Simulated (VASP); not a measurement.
# FeB4 (Pnnm) in VASP: further runs

Runs on FeB4. Level: PBE. Tasks: single point.

Program: VASP 6.6.1. These are calculated values, not measurements. Logs are shortened: lines on timing, memory, paths and dates and some standing lists are left out, and cuts for length are marked.

### Step 1. The structure

The structure is orthorhombic, space group Pnnm (No. 58). Conventional cell: a = 4.519 Å, b = 5.279 Å, c = 3.006 Å, α = 90.00°, β = 90.00°, γ = 90.00°. Fe (site symmetry 2/m) has 12 B at 2.00 to 2.25 Å as nearest neighbours. B (site symmetry m) is surrounded by 4 B at 1.70 to 1.88 Å. B (site symmetry m) is surrounded by 4 B at 1.70 to 1.88 Å.

### Step 2. Single point, PBE

File INCAR:

```
ALGO = Fast
EDIFF = 1E-6
ENCUT = 520
GGA = PE
ISIF = 2
ISMEAR = 0
LASPH = True
LCHARG = False
LREAL = False
LWAVE = False
NBANDS = 31
NELM = 100
PREC = Accurate
SIGMA = 0.1
```

File KPOINTS:

```
k-points
0
Gamma
  8 8 12
```

File POSCAR:

```
FeB4
1.0
    4.5187340168      0.0000000000      0.0000000000
    0.0000000000      5.2789548118      0.0000000000
    0.0000000000      0.0000000000      3.0055319415
Fe B
2 8
Direct
    0.0000000000      0.0000000000      0.0000000000
    0.5000000000      0.5000000000      0.5000000000
    0.2490645758      0.3128547325      0.0000000000
    0.7509354242      0.6871452675      0.0000000000
    0.7490645758      0.1871452675      0.5000000000
    0.2509354242      0.8128547325      0.5000000000
    0.3389137812      0.1269040941      0.5000000000
    0.6610862188      0.8730959059      0.5000000000
    0.8389137812      0.3730959059      0.0000000000
    0.1610862188      0.6269040941      0.0000000000
```

Potentials or basis: VASP PAW PBE potentials, release 64 (Fe, B).

On the command line:

```bash
cat potpaw_PBE.64/Fe/POTCAR potpaw_PBE.64/B/POTCAR > POTCAR
mpirun -np 1 vasp_std > vasp.out
```

OUTCAR:

```text
EDIFF = 1E-6
   ENCUT = 520
   GGA = PE
   ISIF = 2
   ISMEAR = 0
   LASPH = True
   LREAL = False
   NELM = 100
   PREC = Accurate

 ion  position               nearest neighbor table
   1  0.000  0.000  0.000-   3 2.00   4 2.00   9 2.10  10 2.10   5 2.13   6 2.13   5 2.13   6 2.13
                             7 2.25   8 2.25   7 2.25   8 2.25
   2  0.500  0.500  0.500-   5 2.00   6 2.00   7 2.10   8 2.10   3 2.13   4 2.13   3 2.13   4 2.13
                             9 2.25  10 2.25   9 2.25  10 2.25
   3  0.249  0.313  0.000-  10 1.70   7 1.84   7 1.84   9 1.88   1 2.00   2 2.13   2 2.13
   4  0.751  0.687  0.000-   9 1.70   8 1.84   8 1.84  10 1.88   1 2.00   2 2.13   2 2.13
   5  0.749  0.187  0.500-   8 1.70   9 1.84   9 1.84   7 1.88   2 2.00   1 2.13   1 2.13
   6  0.251  0.813  0.500-   7 1.70  10 1.84  10 1.84   8 1.88   2 2.00   1 2.13   1 2.13
   7  0.339  0.127  0.500-   6 1.70   3 1.84   3 1.84   5 1.88   8 1.98   2 2.10   1 2.25   1 2.25

   8  0.661  0.873  0.500-   5 1.70   4 1.84   4 1.84   6 1.88   7 1.98   2 2.10   1 2.25   1 2.25

   9  0.839  0.373  0.000-   4 1.70   5 1.84   5 1.84   3 1.88  10 1.98   1 2.10   2 2.25   2 2.25

  10  0.161  0.627  0.000-   3 1.70   6 1.84   6 1.84   4 1.88   9 1.98   1 2.10   2 2.25   2 2.25

  LATTYP: Found a simple orthorhombic cell.
 ALAT       =     3.0055319415
 B/A-ratio  =     1.5034722987
 C/A-ratio  =     1.7564128130

  Lattice vectors:

 A1 = (   0.0000000000,   0.0000000000,   3.0055319415)
 A2 = (   4.5187340168,   0.0000000000,   0.0000000000)
 A3 = (   0.0000000000,   5.2789548118,   0.0000000000)

Analysis of symmetry for initial positions (statically):
=====================================================================
 Subroutine PRICEL returns:
 Original cell was already a primitive cell.

 Routine SETGRP: Setting up the symmetry group for a
 simple orthorhombic supercell.

 Subroutine GETGRP returns: Found  8 space group operations
 (whereof  4 operations were pure point group operations)
 out of a pool of  8 trial point group operations.

The static configuration has the point symmetry C_2h.
 The point group associated with its full space group is D_2h.

Analysis of symmetry for dynamics (positions and initial velocities):
=====================================================================
 Subroutine PRICEL returns:
 Original cell was already a primitive cell.

 Routine SETGRP: Setting up the symmetry group for a
 simple orthorhombic supercell.

 Subroutine GETGRP returns: Found  8 space group operations
 (whereof  4 operations were pure point group operations)
 out of a pool of  8 trial point group operations.

The dynamic configuration has the point symmetry C_2h.
 The point group associated with its full space group is D_2h.

 Subroutine INISYM returns: Found  8 space group operations
 (whereof  4 operations are pure point group operations),
 and found     1 'primitive' translations

----------------------------------------------------------------------------------------

                                     Primitive cell

  volume of cell :      71.6945

  direct lattice vectors                    reciprocal lattice vectors
     4.518734017  0.000000000  0.000000000     0.221300921  0.000000000  0.000000000
     0.000000000  5.278954812  0.000000000     0.000000000  0.189431438  0.000000000
     0.000000000  0.000000000  3.005531942     0.000000000  0.000000000  0.332719805

  length of vectors
     4.518734017  5.278954812  3.005531942     0.221300921  0.189431438  0.332719805

  position of ions in fractional coordinates (direct lattice)
     0.000000000  0.000000000  0.000000000
     0.500000000  0.500000000  0.500000000
     0.249064576  0.312854732  0.000000000
     0.750935424  0.687145268  0.000000000
     0.749064576  0.187145268  0.500000000
     0.250935424  0.812854732  0.500000000
     0.338913781  0.126904094  0.500000000
     0.661086219  0.873095906  0.500000000
     0.838913781  0.373095906  0.000000000
     0.161086219  0.626904094  0.000000000

  ion indices of the primitive-cell ions
   primitive index   ion index
                 1           1
                 2           2
                 3           3
                 4           4
                 5           5
                 6           6
                 7           7
                 8           8
                 9           9
                10          10

----------------------------------------------------------------------------------------

 KPOINTS: k-points

Automatic generation of k-mesh.
 Grid dimensions read from file:
 generate k-points for:    8    8   12

 Generating k-lattice:

  Cartesian coordinates                     Fractional coordinates (reciprocal lattice)
     0.027662615  0.000000000  0.000000000     0.125000000  0.000000000  0.000000000
     0.000000000  0.023678930  0.000000000     0.000000000  0.125000000  0.000000000
     0.000000000  0.000000000  0.027726650     0.000000000  0.000000000  0.083333333

  Length of vectors
     0.027662615  0.023678930  0.027726650

  Shift w.r.t. Gamma in fractional coordinates (k-lattice)
     0.000000000  0.000000000  0.000000000

 Subroutine IBZKPT returns following result:
 ===========================================

 Found    175 irreducible k-points:

 Following reciprocal coordinates:
            Coordinates               Weight
  0.000000  0.000000  0.000000      1.000000
  0.125000  0.000000  0.000000      2.000000
  0.250000  0.000000  0.000000      2.000000
  0.375000  0.000000  0.000000      2.000000
  0.500000  0.000000  0.000000      1.000000
  0.000000  0.125000  0.000000      2.000000
[... 16 lines left out ...]
  0.250000  0.500000  0.000000      2.000000
  0.375000  0.500000  0.000000      2.000000
 [... further k-points ...]
   k-points           NKPTS =    175   k-points in BZ     NKDIM =    175   number of bands    NBANDS=     31
   number of dos      NEDOS =    301   number of ions     NIONS =     10
   total plane-waves  NPLWV =  34560
   dimension x,y,z NGX =    36 NGY =   40 NGZ =   24
   dimension x,y,z NGXF=    72 NGYF=   80 NGZF=   48
   ions per type =               2   8
   NGX,Y,Z   is equivalent  to a cutoff of  13.24, 12.60, 13.28 a.u.
   NGXF,Y,Z  is equivalent  to a cutoff of  26.49, 25.19, 26.55 a.u.
 SYSTEM =  unknown system
   PREC   = accura    normal or accurate (medium, high low for compatibility)
   ISTART =      0    job   : 0-new  1-cont  2-samecut
   ICHARG =      2    charge: 1-file 2-atom 10-const
   ISPIN  =      1    spin polarized calculation?
   LNONCOLLINEAR =      F non collinear calculations
   LSORBIT =      F    spin-orbit coupling
   LASPH  =      T    aspherical Exc in radial PAW
   ENCUT  =  520.0 eV  38.22 Ry    6.18 a.u.   8.40  9.82  5.59*2*pi/ulx,y,z
   NELM   =    100;   NELMIN=  2; NELMDL= -5     # of ELM steps
   EDIFF  = 0.1E-05   stopping-criterion for ELM
   LREAL  =      F    real-space projection
   EDIFFG = 0.1E-04   stopping-criterion for IOM
   NSW    =      0    number of steps for IOM
   IBRION =     -1    ionic relax: 0-MD 1-quasi-New 2-CG
   NFREE  =      0    steps in history (QN), initial steepest desc. (CG)
   ISIF   =      2    stress and relaxation
   ISYM   =      2    0-nonsym 1-usesym 2-fastsym
   POTIM  = 0.5000    time-step for ionic-motion
   TEBEG  =    0.0;   TEEND  =   0.0 temperature during run
   PSTRESS=    0.0 pullay stress
   NELECT =      40.0000    total number of electrons
   NUPDOWN=      -1.0000    fix difference up-down
   EMIN   =  10.00;   EMAX   =-10.00  energy-range for DOS
   EFERMI =   0.00;   METHOD = LEGACY
   ISMEAR =     0;   SIGMA  =   0.10  broadening in eV -4-tet -1-fermi 0-gaus
   EFERMI_NEDOS =   21; number of points for ismear=-14 and -15
   IALGO  =     68    algorithm
   IMIX   =      4    mixing-type and parameters
     AMIX     =   0.40;   BMIX     =  1.00
     AMIX_MAG =   1.60;   BMIX_MAG =  1.00
  volume/ion in A,a.u.               =       7.17        48.38
  Fermi-wavevector in a.u.,A,eV,Ry     =   1.347719  2.546820 24.712908  1.816348
  Thomas-Fermi vector in A             =   2.475447
   LORBIT       =      0    0 simple, 1 ext, 2 COOP (PROOUT), +10 PAW based schemes
   GGA     = PE    functional components
   LHFCALC =     F    Hartree Fock is set to
   AEXX    =    0.0000 exact exchange contribution
   IVDW    =     0    specifies the selected vdW correction
   LEPSILON=     F    determine dielectric tensor
   LRPA    =     F    only Hartree local field effects (RPA)
 non-spin polarized calculation
 RMM-DIIS sequential band-by-band and
 Gauss-broadening in eV      SIGMA  =   0.10
  energy-cutoff  :      520.00
  volume of cell :       71.69
 maximum number of plane-waves:      1964
 NGX is ok and might be reduce to    36
   NGX = 17   NGY = 19   NGZ = 11

 number of electron      40.0000025 magnetization

 Free energy of the ion-electron system (eV)
  ---------------------------------------------------
  ext. energy  EPLUGINS =         0.00000000
  ---------------------------------------------------
  free energy    TOTEN  =       -71.84739724 eV

  energy without entropy =      -71.82868893  energy(sigma->0) =      -71.83804309

 E-fermi :   8.1328     XC(G=0): -12.7274

 val. band max:        8.1304958552   @ k =   0.2500   0.0000   0.1667
 cond. band min:       8.1412625231   @ k =   0.1250   0.2500   0.0000
 fundamental gap:      0.0107666679
 Fermi energy:         8.1327942508

 k-point     1 :       0.0000    0.0000    0.0000
  band No.  band energies     occupation
      1      -7.5716      2.00000
      2      -3.8409      2.00000
      3      -3.4078      2.00000
      4      -1.7248      2.00000
      5      -0.9823      2.00000
      6       0.0102      2.00000
[... 23 lines left out ...]
     30      14.4219      0.00000
     31      15.0553      0.00000
[... 751 lines left out ...]
      1      -5.6875      2.00000
      2      -5.6875      2.00000
      3      -4.1398      2.00000
      4      -4.1398      2.00000
      5       0.9638      2.00000
      6       0.9638      2.00000
[... 23 lines left out ...]
     30      14.4935      0.00000
     31      15.9599      0.00000

 [... further k-points ...]

------------------------ aborting loop because EDIFF is reached ----------------------------------------

  FORCE on cell =-STRESS in cart. coord.  units (eV):
  Direction    XX          YY          ZZ          XY          YZ          ZX
  --------------------------------------------------------------------------------------
  -------------------------------------------------------------------------------------
  Total        0.1507830      0.2526942      0.1454324      0.0000000      0.0000000      0.0000000
  in kB        3.3695898      5.6470265      3.2500171      0.0000000      0.0000000      0.0000000
  external PRESSURE =       4.0888778 kB  Pullay stress =       0.0000000 kB

 VOLUME and BASIS-vectors are now :
 -----------------------------------------------------------------------------
  energy-cutoff  :      520.00
  volume of cell :       71.69
      direct lattice vectors                 reciprocal lattice vectors
     4.518734017  0.000000000  0.000000000     0.221300921  0.000000000  0.000000000
     0.000000000  5.278954812  0.000000000     0.000000000  0.189431438  0.000000000
     0.000000000  0.000000000  3.005531942     0.000000000  0.000000000  0.332719805

 POSITION                                       TOTAL-FORCE (eV/Angst)
 -----------------------------------------------------------------------------------
      0.00000      0.00000      0.00000        -0.000000     -0.000000      0.000000
      2.25937      2.63948      1.50277        -0.000000     -0.000000      0.000000
      1.12546      1.65155      0.00000         0.007307      0.003605      0.000000
      3.39328      3.62741      0.00000        -0.007307     -0.003605     -0.000000
      3.38482      0.98793      1.50277         0.007307     -0.003605      0.000000
      1.13391      4.29102      1.50277        -0.007307      0.003605      0.000000
      1.53146      0.66992      1.50277         0.009227     -0.010402     -0.000000
      2.98727      4.60903      1.50277        -0.009227      0.010402      0.000000
      3.79083      1.96956      0.00000         0.009227      0.010402     -0.000000
      0.72791      3.30940      0.00000        -0.009227     -0.010402      0.000000
 -----------------------------------------------------------------------------------
    total drift:                                0.000000      0.000000      0.000000

  FREE ENERGIE OF THE ION-ELECTRON SYSTEM (eV)
  ---------------------------------------------------
  free  energy   TOTEN  =       -71.8473972445 eV

  energy  without entropy=      -71.8286889276  energy(sigma->0) =      -71.83804309
```

Run time: 2.4 min. Hardware: 1 thread of Intel Xeon 6975P-C (Granite Rapids), shared host; peak memory 0.41 GiB.

Results:

- Free energy: -71.8474 eV
- Pressure: 0.4 GPa
- Largest force: 0.014 eV/Å
- Band gap on the k mesh: none (metal or under the smearing width)

Forces on the atoms (eV/Å):
```
Fe   0.000  0.000  0.000
Fe   0.000  0.000  0.000
B    0.007  0.004  0.000
B   -0.007 -0.004  0.000
B    0.007 -0.004  0.000
B   -0.007  0.004  0.000
B    0.009 -0.010  0.000
B   -0.009  0.010  0.000
B    0.009  0.010  0.000
B   -0.009 -0.010  0.000
```

(Continued in part 2 of 2.)
